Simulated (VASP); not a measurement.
# A VASP study of FeP (r2SCAN): structure first, properties next, part 5 of 7

Wanted: the relaxed cell of FeP and its properties. The start is a cell from a database of measured crystal structures.

VASP 6.6.1; r2SCAN, spin-polarised from a ferromagnetic start; plane waves and PAW (Fe, P).

Still holding for the runs below: The magnetic state follows from one typed start and may not be the lowest. Experiment finds antiferromagnetic order in this phase (a transition is listed at 120 K, arxiv:2003.10968), so this ferromagnetic run describes another state. The k-mesh is coarse for a metal.

So far, moment of the cell, from the last line of the log (μB): step 2 (full relaxation (r2SCAN)) 1.94; step 6 (total and projected DOS (r2SCAN)) 1.96.

## (7) Field gradients at the nuclei (r2SCAN)

Field gradients probe how far the charge around each nucleus departs from cubic symmetry; LASPH keeps the non-spherical terms inside the spheres.

INCAR

```
SYSTEM = FeP
PREC = Accurate
ENCUT = 400
EDIFF = 1E-07
NELM = 100
ISMEAR = 0
SIGMA = 0.05
LREAL = .FALSE.
ALGO = Normal
METAGGA = R2SCAN
LASPH = .TRUE.
NBANDS = 40
ISPIN = 2
MAGMOM = 0.545 0.545 0.545 0.545 -0.023 -0.023 -0.023 -0.023
LMAXMIX = 4
LORBIT = 11
LWAVE = .FALSE.
LCHARG = .FALSE.
KPAR = 4
LEFG = .TRUE.
```

POSCAR

```
FeP
1.0
    5.1333193509      0.0000000000      0.0000000000
    0.0000000000      3.0389749313      0.0000000000
    0.0000000000      0.0000000000      5.7100372204
Fe P
4 4
Direct
    0.0011990440      0.7500000000      0.2014574604
    0.9988009560      0.2500000000      0.7985425396
    0.4988009560      0.2500000000      0.7014574604
    0.5011990440      0.7500000000      0.2985425396
    0.8096038199      0.7500000000      0.5674199186
    0.1903961801      0.2500000000      0.4325800814
    0.6903961801      0.2500000000      0.0674199186
    0.3096038199      0.7500000000      0.9325800814
```

KPOINTS

```
Automatic mesh
0
Gamma
4 6 4
0 0 0
```

Potentials, in the order of the species: Fe and P (PBE family, release 64).

Started as:

```console
$ mpirun -np 4 vasp_std
```

What it wrote:

```text
[... set-up lines as in an earlier step ...]
 entering main loop
       N       E                     dE             d eps       ncg     rms          rms(c)
DAV:   1     0.341060804423E+03    0.34106E+03   -0.18467E+04  5760   0.123E+03
DAV:   2    -0.739420377870E+02   -0.41500E+03   -0.39094E+03  5760   0.332E+02
DAV:   3    -0.109972168979E+03   -0.36030E+02   -0.33677E+02  6752   0.113E+02
DAV:   4    -0.111771057564E+03   -0.17989E+01   -0.17813E+01  7760   0.244E+01
DAV:   5    -0.111827061332E+03   -0.56004E-01   -0.55973E-01  7568   0.395E+00    0.385E+01
DAV:   6    -0.109568020490E+03    0.22590E+01   -0.11736E+02  7464   0.140E+02    0.321E+01
DAV:   7    -0.961062820341E+02    0.13462E+02   -0.46480E+01  6608   0.101E+02    0.110E+01
DAV:   8    -0.968748851143E+02   -0.76860E+00   -0.59850E+00  7112   0.112E+01    0.536E+00
DAV:   9    -0.966775487397E+02    0.19734E+00   -0.48108E-01  8312   0.889E+00    0.158E+00
DAV:  10    -0.966811414108E+02   -0.35927E-02   -0.74728E-02  8880   0.180E+00    0.790E-01
DAV:  11    -0.966846058615E+02   -0.34645E-02   -0.47073E-03  8096   0.659E-01    0.329E-01
DAV:  12    -0.966852468169E+02   -0.64096E-03   -0.16605E-03  7512   0.380E-01    0.129E-01
DAV:  13    -0.966852366718E+02    0.10145E-04   -0.33555E-04  8880   0.173E-01    0.818E-02
DAV:  14    -0.966852570057E+02   -0.20334E-04   -0.76235E-05  8792   0.653E-02    0.528E-02
DAV:  15    -0.966852545998E+02    0.24059E-05   -0.22317E-05  7080   0.562E-02    0.239E-02
DAV:  16    -0.966852518067E+02    0.27930E-05   -0.83959E-06  9096   0.302E-02    0.949E-03
DAV:  17    -0.966852529498E+02   -0.11431E-05   -0.23077E-06  9040   0.109E-02    0.202E-03
DAV:  18    -0.966852532533E+02   -0.30347E-06   -0.16126E-07  4000   0.370E-03    0.128E-03
DAV:  19    -0.966852533059E+02   -0.52573E-07   -0.28105E-08  3496   0.139E-03
ion   1
     0.0000000     0.0000000    -0.0000000     1.1908506    -3.6317483     0.7254366
     0.0000445     0.0000000    -0.0000000     1.1908506    -3.6317483     0.7254366
     0.0000605     0.0000000    -0.0000000     1.1908506    -3.6317483     0.7254366
     0.0000823     0.0000000    -0.0000000     1.1908506    -3.6317482     0.7254366
     0.0001120     0.0000000    -0.0000000     1.1908506    -3.6317481     0.7254366

     0.0000000     0.0000000    -0.0000000    23.3448751   -18.4563222    31.9537504
     0.0000445     0.0000000    -0.0000000    23.3446070   -18.4563029    31.9531739
     0.0000605     0.0000000    -0.0000000    23.3444639   -18.4562911    31.9528470
     0.0000823     0.0000000    -0.0000000    23.3442369   -18.4562713    31.9523169
     0.0001120     0.0000000    -0.0000000    23.3438791   -18.4562387    31.9514622

ion   2
     0.0000000    -0.0000000    -0.0000000     1.1908506    -3.6317483     0.7254366
     0.0000445    -0.0000000    -0.0000000     1.1908506    -3.6317483     0.7254366
     0.0000605    -0.0000000    -0.0000000     1.1908506    -3.6317483     0.7254366
     0.0000823    -0.0000000    -0.0000000     1.1908506    -3.6317482     0.7254366
     0.0001120    -0.0000000    -0.0000000     1.1908506    -3.6317481     0.7254366

     0.0000000    -0.0000000    -0.0000000    23.3448751   -18.4563222    31.9537504
     0.0000445    -0.0000000    -0.0000000    23.3446070   -18.4563029    31.9531739
     0.0000605    -0.0000000    -0.0000000    23.3444639   -18.4562911    31.9528470
     0.0000823    -0.0000000    -0.0000000    23.3442369   -18.4562713    31.9523169
     0.0001120    -0.0000000    -0.0000000    23.3438791   -18.4562387    31.9514622

ion   3
     0.0000000    -0.0000000     0.0000000     1.1908506     3.6317483     0.7254366
     0.0000445    -0.0000000     0.0000000     1.1908506     3.6317483     0.7254366
     0.0000605    -0.0000000     0.0000000     1.1908506     3.6317483     0.7254366
     0.0000823    -0.0000000     0.0000000     1.1908506     3.6317482     0.7254366
     0.0001120    -0.0000000     0.0000000     1.1908506     3.6317481     0.7254366

     0.0000000    -0.0000000     0.0000000    23.3448751    18.4563222    31.9537504
     0.0000445    -0.0000000     0.0000000    23.3446070    18.4563029    31.9531739
     0.0000605    -0.0000000     0.0000000    23.3444639    18.4562911    31.9528470
     0.0000823    -0.0000000     0.0000000    23.3442369    18.4562713    31.9523169
     0.0001120    -0.0000000     0.0000000    23.3438791    18.4562387    31.9514622

ion   4
     0.0000000     0.0000000     0.0000000     1.1908506     3.6317483     0.7254366
     0.0000445     0.0000000     0.0000000     1.1908506     3.6317483     0.7254366
     0.0000605     0.0000000     0.0000000     1.1908506     3.6317483     0.7254366
     0.0000823     0.0000000     0.0000000     1.1908506     3.6317482     0.7254366
     0.0001120     0.0000000     0.0000000     1.1908506     3.6317481     0.7254366

     0.0000000     0.0000000     0.0000000    23.3448751    18.4563222    31.9537504
     0.0000445     0.0000000     0.0000000    23.3446070    18.4563029    31.9531739
     0.0000605     0.0000000     0.0000000    23.3444639    18.4562911    31.9528470
     0.0000823     0.0000000     0.0000000    23.3442369    18.4562713    31.9523169
     0.0001120     0.0000000     0.0000000    23.3438791    18.4562387    31.9514622

ion   5
     0.0000000    -0.0000000    -0.0000000     1.4396763     2.4388419     0.5921349
     0.0000365    -0.0000000    -0.0000000     1.4396763     2.4388419     0.5921349
     0.0000503    -0.0000000    -0.0000000     1.4396763     2.4388419     0.5921349
     0.0000692    -0.0000000    -0.0000000     1.4396763     2.4388419     0.5921349
     0.0000953    -0.0000000    -0.0000000     1.4396763     2.4388419     0.5921349

     0.0000000    -0.0000000    -0.0000000    23.3249278    36.7633073     4.5238307
     0.0000365    -0.0000000    -0.0000000    23.3248748    36.7632242     4.5238215
     0.0000503    -0.0000000    -0.0000000    23.3248423    36.7631733     4.5238158
     0.0000692    -0.0000000    -0.0000000    23.3247881    36.7630884     4.5238063
     0.0000953    -0.0000000    -0.0000000    23.3246986    36.7629481     4.5237906

ion   6
     0.0000000     0.0000000    -0.0000000     1.4396763     2.4388419     0.5921349
     0.0000365     0.0000000    -0.0000000     1.4396763     2.4388419     0.5921349
     0.0000503     0.0000000    -0.0000000     1.4396763     2.4388419     0.5921349
     0.0000692     0.0000000    -0.0000000     1.4396763     2.4388419     0.5921349
     0.0000953     0.0000000    -0.0000000     1.4396763     2.4388419     0.5921349

     0.0000000     0.0000000    -0.0000000    23.3249278    36.7633073     4.5238307
     0.0000365     0.0000000    -0.0000000    23.3248748    36.7632242     4.5238215
     0.0000503     0.0000000    -0.0000000    23.3248423    36.7631733     4.5238158
     0.0000692     0.0000000    -0.0000000    23.3247881    36.7630884     4.5238063
     0.0000953     0.0000000    -0.0000000    23.3246986    36.7629481     4.5237906

ion   7
     0.0000000    -0.0000000    -0.0000000     1.4396763    -2.4388419     0.5921349
     0.0000365    -0.0000000    -0.0000000     1.4396763    -2.4388419     0.5921349
     0.0000503    -0.0000000    -0.0000000     1.4396763    -2.4388419     0.5921349
     0.0000692    -0.0000000    -0.0000000     1.4396763    -2.4388419     0.5921349
     0.0000953    -0.0000000    -0.0000000     1.4396763    -2.4388419     0.5921349

     0.0000000    -0.0000000    -0.0000000    23.3249278   -36.7633073     4.5238307
     0.0000365    -0.0000000    -0.0000000    23.3248748   -36.7632242     4.5238215
     0.0000503    -0.0000000    -0.0000000    23.3248423   -36.7631733     4.5238158
     0.0000692    -0.0000000    -0.0000000    23.3247881   -36.7630884     4.5238063
     0.0000953    -0.0000000    -0.0000000    23.3246986   -36.7629481     4.5237906

ion   8
     0.0000000    -0.0000000    -0.0000000     1.4396763    -2.4388419     0.5921349
     0.0000365    -0.0000000    -0.0000000     1.4396763    -2.4388419     0.5921349
     0.0000503    -0.0000000    -0.0000000     1.4396763    -2.4388419     0.5921349
     0.0000692    -0.0000000    -0.0000000     1.4396763    -2.4388419     0.5921349
     0.0000953    -0.0000000    -0.0000000     1.4396763    -2.4388419     0.5921349

     0.0000000    -0.0000000    -0.0000000    23.3249278   -36.7633073     4.5238307
     0.0000365    -0.0000000    -0.0000000    23.3248748   -36.7632242     4.5238215
     0.0000503    -0.0000000    -0.0000000    23.3248423   -36.7631733     4.5238158
     0.0000692    -0.0000000    -0.0000000    23.3247881   -36.7630884     4.5238063
     0.0000953    -0.0000000    -0.0000000    23.3246986   -36.7629481     4.5237906

   1 F= -.96685253E+02 E0= -.96684577E+02  d E =-.135311E-02  mag=     1.9407
```

Wall time 75 s (4 MPI ranks of Intel Xeon 6975P-C (Granite Rapids), shared host); peak memory 1.1 GiB; 4.4 min of CPU time.

OUTCAR, selected parts (step 7):

```text
   k-points           NKPTS =     36   k-points in BZ     NKDIM =     36   number of bands    NBANDS=     40

   NELECT =      52.0000    total number of electrons

 E-fermi :   9.7723

 spin component 1
 k-point     1 :       0.0000    0.0000    0.0000
  band No.  band energies     occupation
    ...
     23       8.6761      1.00000
     24       8.7291      1.00000
     25       8.7592      1.00000
     26       9.0763      1.00000
     27       9.0925      1.00000
     28       9.9294      0.00000
     29      11.1643      0.00000
     30      11.4279      0.00000
     31      12.9528      0.00000
     32      13.0851      0.00000
    ...

 k-point     4 :       0.0000    0.1667    0.0000
  band No.  band energies     occupation
    ...
     23       8.5893      1.00000
     24       8.7691      1.00000
     25       8.8971      1.00000
     26       8.9102      1.00000
     27       9.0682      1.00000
     28      10.0523      0.00000
     29      11.0705      0.00000
     30      11.6143      0.00000
     31      11.6420      0.00000
     32      11.8546      0.00000
    ...

  Total       -0.0325262     -0.0120131     -0.0277941     -0.0000000      0.0000000      0.0000000
  in kB       -0.5850323     -0.2160733     -0.4999178     -0.0000000      0.0000000      0.0000000
  external PRESSURE =      -0.4336745 kB  Pullay stress =       0.0000000 kB

 POSITION                                       TOTAL-FORCE (eV/Angst)
 -----------------------------------------------------------------------------------
      0.00616      2.27923      1.15033         0.003678     -0.000000     -0.004135
      5.12716      0.75974      4.55971        -0.003678     -0.000000      0.004135
      2.56050      0.75974      4.00535        -0.003678     -0.000000     -0.004135
      2.57281      2.27923      1.70469         0.003678      0.000000      0.004135
      4.15595      2.27923      3.23999         0.003371     -0.000000      0.000627
      0.97736      0.75974      2.47005        -0.003371     -0.000000     -0.000627
      3.54402      0.75974      0.38497        -0.003371     -0.000000      0.000627
      1.58930      2.27923      5.32507         0.003371      0.000000     -0.000627
 -----------------------------------------------------------------------------------
    total drift:                                0.000000     -0.000000     -0.000000

  FREE ENERGIE OF THE ION-ELECTRON SYSTEM (eV)
  ---------------------------------------------------
  free  energy   TOTEN  =       -96.6852533059 eV

  energy  without entropy=      -96.6839001930  energy(sigma->0) =      -96.68457675

 Electric field gradients after diagonalization (V/A^2)
 (convention: |V_zz| > |V_xx| > |V_yy|)
----------------------------------------------------------------------
 ion       V_xx      V_yy      V_zz     asymmetry (V_yy - V_xx)/ V_zz
----------------------------------------------------------------------
   1     -45.026    -3.822    48.848       0.844
   2     -45.026    -3.822    48.848       0.844
   3     -45.026    -3.822    48.848       0.844
   4     -45.026    -3.822    48.848       0.844
   5      35.511    20.211   -55.722       0.275
   6      35.511    20.211   -55.722       0.275
   7      35.511    20.211   -55.722       0.275
   8      35.511    20.211   -55.722       0.275
----------------------------------------------------------------------

[... 13 parts as in an earlier step ...]

[... 9 further parts left out ...]
```

Numbers from this step:

```yaml
scf_cycles: 19
bands: 40
irreducible_k_points: 36
free_energy_toten: -96.6853 eV
fermi_energy: 9.772 eV
pressure: -0.04337 GPa
moment_of_the_cell_from_the_last_line_of_the_log: 1.941 μB
```

Electric field gradients, by row:

```
atom  Vxx (V/Å²)  Vyy (V/Å²)  Vzz (V/Å²)  asymmetry
 Fe1      -45.03      -3.822       48.85      0.844
 Fe2      -45.03      -3.822       48.85      0.844
 Fe3      -45.03      -3.822       48.85      0.844
 Fe4      -45.03      -3.822       48.85      0.844
  P5       35.51       20.21      -55.72      0.275
  P6       35.51       20.21      -55.72      0.275
  P7       35.51       20.21      -55.72      0.275
  P8       35.51       20.21      -55.72      0.275
```

The largest gradient, -55.72 V/Å², sits on P5 and like sites; the stable nuclei of P have no quadrupole moment in their ground state, so NMR and NQR don't see it.

## (8) Volume scan with r2SCAN

An equation of state needs energies on both sides of the minimum, all on one mesh and cutoff.

Changes to INCAR since step 7:

```diff
@@ -3,3 +3,3 @@
 ENCUT = 400
-EDIFF = 1E-07
+EDIFF = 1E-06
 NELM = 100
@@ -19,2 +19,2 @@
 KPAR = 4
-LEFG = .TRUE.
+ISIF = 2
```

Changes to POSCAR since step 7:

```diff
@@ -2,5 +2,5 @@
 1.0
-    5.1333193509      0.0000000000      0.0000000000
-    0.0000000000      3.0389749313      0.0000000000
-    0.0000000000      0.0000000000      5.7100372204
+    5.0285283277      0.0000000000      0.0000000000
+    0.0000000000      2.9769376274      0.0000000000
+    0.0000000000      0.0000000000      5.5934731414
 Fe P
```

KPOINTS is that of step 7.

Started as:

```console
$ mpirun -np 4 vasp_std
```

What it wrote:

```text
[... set-up lines as in an earlier step ...]
 entering main loop
       N       E                     dE             d eps       ncg     rms          rms(c)
DAV:   1     0.347864768783E+03    0.34786E+03   -0.18398E+04  5760   0.125E+03
DAV:   2    -0.731447854243E+02   -0.42101E+03   -0.39582E+03  5768   0.335E+02
DAV:   3    -0.109405426250E+03   -0.36261E+02   -0.34027E+02  6760   0.114E+02
DAV:   4    -0.111145750484E+03   -0.17403E+01   -0.17279E+01  7664   0.244E+01
DAV:   5    -0.111195978844E+03   -0.50228E-01   -0.50204E-01  7576   0.382E+00    0.420E+01
DAV:   6    -0.107036496565E+03    0.41595E+01   -0.10566E+02  7424   0.135E+02    0.283E+01
DAV:   7    -0.960588958987E+02    0.10978E+02   -0.41663E+01  6592   0.986E+01    0.125E+01
DAV:   8    -0.966311180973E+02   -0.57222E+00   -0.51548E+00  7128   0.112E+01    0.559E+00
DAV:   9    -0.964036572914E+02    0.22746E+00   -0.51743E-01  8248   0.938E+00    0.157E+00
DAV:  10    -0.964064724420E+02   -0.28152E-02   -0.82020E-02  8984   0.189E+00    0.738E-01
DAV:  11    -0.964085454252E+02   -0.20730E-02   -0.42254E-03  7832   0.613E-01    0.302E-01
DAV:  12    -0.964088866141E+02   -0.34119E-03   -0.14454E-03  7304   0.395E-01    0.120E-01
DAV:  13    -0.964088988698E+02   -0.12256E-04   -0.26242E-04  8888   0.139E-01    0.826E-02
DAV:  14    -0.964089095643E+02   -0.10694E-04   -0.36865E-05  8680   0.449E-02    0.561E-02
DAV:  15    -0.964089045027E+02    0.50616E-05   -0.31013E-05  7480   0.729E-02    0.128E-02
DAV:  16    -0.964089056169E+02   -0.11142E-05   -0.54589E-06  6680   0.182E-02    0.372E-03
DAV:  17    -0.964089060047E+02   -0.38775E-06   -0.50886E-07  3504   0.704E-03
   1 F= -.96408906E+02 E0= -.96408072E+02  d E =-.166887E-02  mag=     1.9263
```

The job ended after 61 s (4 MPI ranks; peak memory 1 GiB).

OUTCAR, selected parts (step 8):

```text
   ENCUT  =  400.0 eV  29.40 Ry    5.42 a.u.   8.20  4.85  9.12*2*pi/ulx,y,z

   NELECT =      52.0000    total number of electrons

 E-fermi :  10.7214

 spin component 1
 k-point     1 :       0.0000    0.0000    0.0000
  band No.  band energies     occupation
    ...
     23       9.4853      1.00000
     24       9.5144      1.00000
     25       9.5934      1.00000
     26       9.9186      1.00000
     27       9.9391      1.00000
     28      10.8605      0.00004
     29      12.2049      0.00000
     30      12.6140      0.00000
     31      14.1459      0.00000
     32      14.2661      0.00000
    ...

 k-point     2 :       0.2500    0.0000    0.0000
  band No.  band energies     occupation
    ...
     22       9.1527      1.00000
     23       9.2651      1.00000
     24       9.5703      1.00000
     25       9.8317      1.00000
     26       9.8857      1.00000
     27      10.8214      0.00233
     28      11.0033      0.00000
     29      12.8452      0.00000
     30      12.9626      0.00000
     31      13.2008      0.00000
    ...

  Total        9.2581817      7.5798269      9.6374030      0.0000000      0.0000000      0.0000000
  in kB      177.1511955    145.0366228    184.4074266      0.0000000      0.0000000      0.0000000
  external PRESSURE =     168.8650816 kB  Pullay stress =       0.0000000 kB

 POSITION                                       TOTAL-FORCE (eV/Angst)
 -----------------------------------------------------------------------------------
      0.00603      2.23270      1.12685        -0.150601      0.000000     -0.218739
      5.02250      0.74423      4.46663         0.150601     -0.000000      0.218739
      2.50823      0.74423      3.92358         0.150601      0.000000     -0.218739
      2.52029      2.23270      1.66989        -0.150601     -0.000000      0.218739
      4.07112      2.23270      3.17385         0.170940     -0.000000     -0.055214
      0.95741      0.74423      2.41963        -0.170940     -0.000000      0.055214
      3.47168      0.74423      0.37711        -0.170940     -0.000000     -0.055214
      1.55685      2.23270      5.21636         0.170940     -0.000000      0.055214
 -----------------------------------------------------------------------------------
    total drift:                                0.000000     -0.000000      0.000000

  FREE ENERGIE OF THE ION-ELECTRON SYSTEM (eV)
  ---------------------------------------------------
  free  energy   TOTEN  =       -96.4089060047 eV

  energy  without entropy=      -96.4072371319  energy(sigma->0) =      -96.40807157

 magnetization (x)
# of ion       s       p       d       tot
------------------------------------------
    1        0.007   0.000   0.524   0.531
    2        0.007   0.000   0.524   0.531
    3        0.007   0.000   0.524   0.531
    4        0.007   0.000   0.524   0.531
    5       -0.002  -0.016   0.000  -0.018
    6       -0.002  -0.016   0.000  -0.018
    7       -0.002  -0.016   0.000  -0.018
    8       -0.002  -0.016   0.000  -0.018
--------------------------------------------------
tot          0.018  -0.064   2.097   2.051

[... 4 parts as in an earlier step ...]

[... 17 further parts left out ...]
```

The scan keeps the cell's shape and the fractional positions fixed.

This step gave:

```yaml
scf_cycles: 17
free_energy_toten: -96.4089 eV
energy_at_zero_smearing: -96.4081 eV
fermi_energy: 10.72 eV
pressure: 16.89 GPa
moment_of_the_cell_from_the_last_line_of_the_log: 1.926 μB
```

Force by atom:

```
atom  x (eV/Å)  y (eV/Å)  z (eV/Å)   size
 Fe1    -0.151     0.000    -0.219  0.266
 Fe2     0.151     0.000     0.219  0.266
 Fe3     0.151     0.000    -0.219  0.266
 Fe4    -0.151     0.000     0.219  0.266
  P5     0.171     0.000    -0.055  0.180
  P6    -0.171     0.000     0.055  0.180
  P7    -0.171     0.000    -0.055  0.180
  P8     0.171     0.000     0.055  0.180
```

The pressure here is 16.89 GPa.

(Continued in part 6 of 7.)

[Lines on the potential files, build, host, timing and source positions are cut from VASP's logs without a mark.]

[Logs are printed without paths, hosts, clocks, repeated set-up lines and the standing remarks that a program may print on its own settings, such as how far it seeks lower states.]

[Hosts, paths, dates, database ids (printed as entryN), source tags and the programs' standing remarks are cut or masked in the printed files.]

[A measured line is paired with the nearest computed mode of its activity, which favours agreement.]

[In band tables of VASP the shares of atoms and orbitals are scaled to a sum of 1 inside the atoms' spheres.]
